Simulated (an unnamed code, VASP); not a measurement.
NbTe, level by level in two programs

```
Te Nb
1.0
     3.77560    0.00000    0.00000
    -1.88780    3.26977    0.00000
     0.00000    0.00000    3.76666
Te Nb
1 1
Direct
  0.66667 0.33333 0.00000
  0.00000 0.00000 0.50000
```

Change from the starting cell: volume scaled by 1.06.

Single points on this cell with VASP 6.6.1 and the unnamed code. Each row is one pair of runs. Alike in all rows: spin: off; k mesh: 8 × 8 × 7; smearing: fermi-dirac, width 0.05 eV; VASP's potentials, cutoff: VASP PAW PBE potentials, release 64 (Te, Nb_sv), 520 eV.

```tsv
level	unnamed code's potentials, cutoff	gap on the k mesh at the Fermi level (eV), VASP	gap on the k mesh at the Fermi level (eV), the unnamed code	pressure (GPa), VASP	pressure (GPa), the unnamed code	largest component of the traceless stress (GPa), VASP	largest component of the traceless stress (GPa), the unnamed code
PBE	unnamed-code PAW, 420 eV	none	none	-6.8	-6.7	0.74	0.70
PBE	unnamed-code PAW earlier set, 770 eV	none	none	-6.8	-6.7	0.74	0.70
PBE	JTH PAW, 1170 eV	none	none	-6.8	-6.1	0.74	0.64
PBE	SPMS NC, 762 eV	none	none	-6.8	-6.4	0.74	0.66
PBE	PseudoDojo standard (PBE files), 1120 eV	none	none	-6.8	-6.7	0.74	0.70
PBE	PseudoDojo stringent (PBE files), 1450 eV	none	none	-6.8	-6.6	0.74	0.70
PBE	unnamed-code NC, 1120 eV	none	none	-6.8	-6.6	0.74	0.70
r2SCAN	unnamed-code PAW, 500 eV	none	none	-7.8	-7.6	1.25	1.21
```

Pressure (GPa): the two programs differ by at most 0.74; largest component of the traceless stress (GPa): the two programs differ by at most 0.099.

A gap of «none» marks a metal or a gap that the smearing closes.

Caveats: the PAW data sets were made with another functional, which shifts forces and pressure a little (VASP); the PAW data sets come from PBE, with cores solved anew for the run's functional, which leaves a small shift of forces and pressure (unnamed code).

Wall times: PBE single point in the unnamed code (7 runs), 1.4 to 11 s each on 2 threads; r2SCAN single point in the unnamed code, 10 s on 2 threads. They ran on various Arm Neoverse and Intel Xeon processors. Each time covers all that its run computed. The hosts were shared, so the times are rough. The unnamed code was a development build.
